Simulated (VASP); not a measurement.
A run of VASP 6.6.1 is set up as follows.

The input INCAR:

```
SYSTEM = HfW2
ALGO = Fast ; EDIFF = 1E-6
ENCUT = 520 ; GGA = PS
ISIF = 2 ; ISMEAR = 0
LASPH = .True. ; LCHARG = .True.
LELF = .True. ; LREAL = .False.
LVHAR = .True. ; LWAVE = .False.
NBANDS = 47 ; NELM = 100
PREC = Accurate ; SIGMA = 0.1
```

KPOINTS

```
k-points
0
Gamma
  8 8 8
  0 0 0
```

Contents of POSCAR:

```
HfW2
1.0
    0.0000000000      3.9405360853      3.9405360853
    3.9405360853      0.0000000000      3.9405360853
    3.7333046585      3.7333046585      0.2072314268
Hf W
2 4
Direct
    0.4995066184      0.4995066184      0.5014801448
    0.7504933816      0.7504933816      0.7485198552
    0.1250000000      0.1250000000      0.1250000000
    0.6250000000      0.1250000000      0.1250000000
    0.1250000000      0.1250000000      0.6250000000
    0.1250000000      0.6250000000      0.1250000000
```

Potentials or basis: VASP PAW PBE potentials, release 64 (Hf_pv, W_sv).

Command:

```console
$ cat potpaw_PBE.64/Hf_pv/POTCAR potpaw_PBE.64/W_sv/POTCAR > POTCAR
$ mpirun -np 1 vasp_std > vasp.out
```

(1) Predict the pressure.

(2) Predict the largest force.

(3) What does it give for the band gap on the k mesh?

Answers

(1) -10.0 GPa.

(2) 0.004 eV/Å.

(3) zero (bands 38 and 39 overlap by 1.57 eV).

Caveat: the cell differs from its parent crystal (biaxial strain in the a-b plane: +4.5 %, then relaxed in part); the cell stands under tension; the PAW data sets were made with another functional, which shifts forces and pressure a little; spin-orbit coupling is left out, which moves the levels of the heavy elements.

Run time: the PBEsol single point behind this (6 atoms in its input) took 4.9 min (wall time) on one MPI rank of Intel Xeon Platinum 8559C (Emerald Rapids). The host was shared with other jobs.
